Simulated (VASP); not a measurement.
LaNiGe3: equation of state with PBE

The system is LaNiGe3.

```
La Ge Ni
1.0
    -2.20103    2.20103    4.84105
     2.20103   -2.20103    4.84105
     2.20103    2.20103   -4.84105
La Ge Ni
1 3 1
Direct
  0.57190 0.57190 0.00000
  0.99096 0.99096 0.00000
  0.32993 0.82993 0.50000
  0.82993 0.32993 0.50000
  0.23409 0.23409 0.00000
```

The cell comes from a database or a generator and needn't be the stable form of this composition.

```
Program                : VASP 6.6.1
Task                   : equation of state
Functional             : PBE
Potentials or basis    : VASP PAW PBE potentials, release 64 (La, Ge_d, Ni)
Cutoff                 : 520 eV
k mesh                 : 9 × 9 × 9
Occupations            : fermi-dirac, width 0.05 eV
Spin                   : collinear spin, ferromagnetic start
Starting moments       : [0.0, 0.0, 0.0, 0.0, 1.0] μB
Further INCAR settings : ALGO = Normal; EDIFF = 1e-07; NBANDS = 44
```

| Item | Value |
| --- | --- |
| Equilibrium volume | 19.19 Å³/atom |
| Bulk modulus at fixed shape and positions | 92 GPa |
| Pressure derivative of the bulk modulus | 4.6 |

Energy against volume, from the lowest point:
```csv
volume (Å³/atom),energy (meV/atom)
17.636,42.34
18.012,23.41
18.387,10.44
18.762,2.82
19.137,0.00
19.513,1.47
```

All runs of the series together: 110 min on 1 thread of Intel(R) Xeon(R) Platinum 8488C (Sapphire Rapids) (shared host).

Caveat: the cell was scaled at fixed shape and fractional positions, which overstates the stiffness of a crystal with free parameters, most of all of layers and chains. Spin-orbit coupling is left out, which matters for the levels of La.
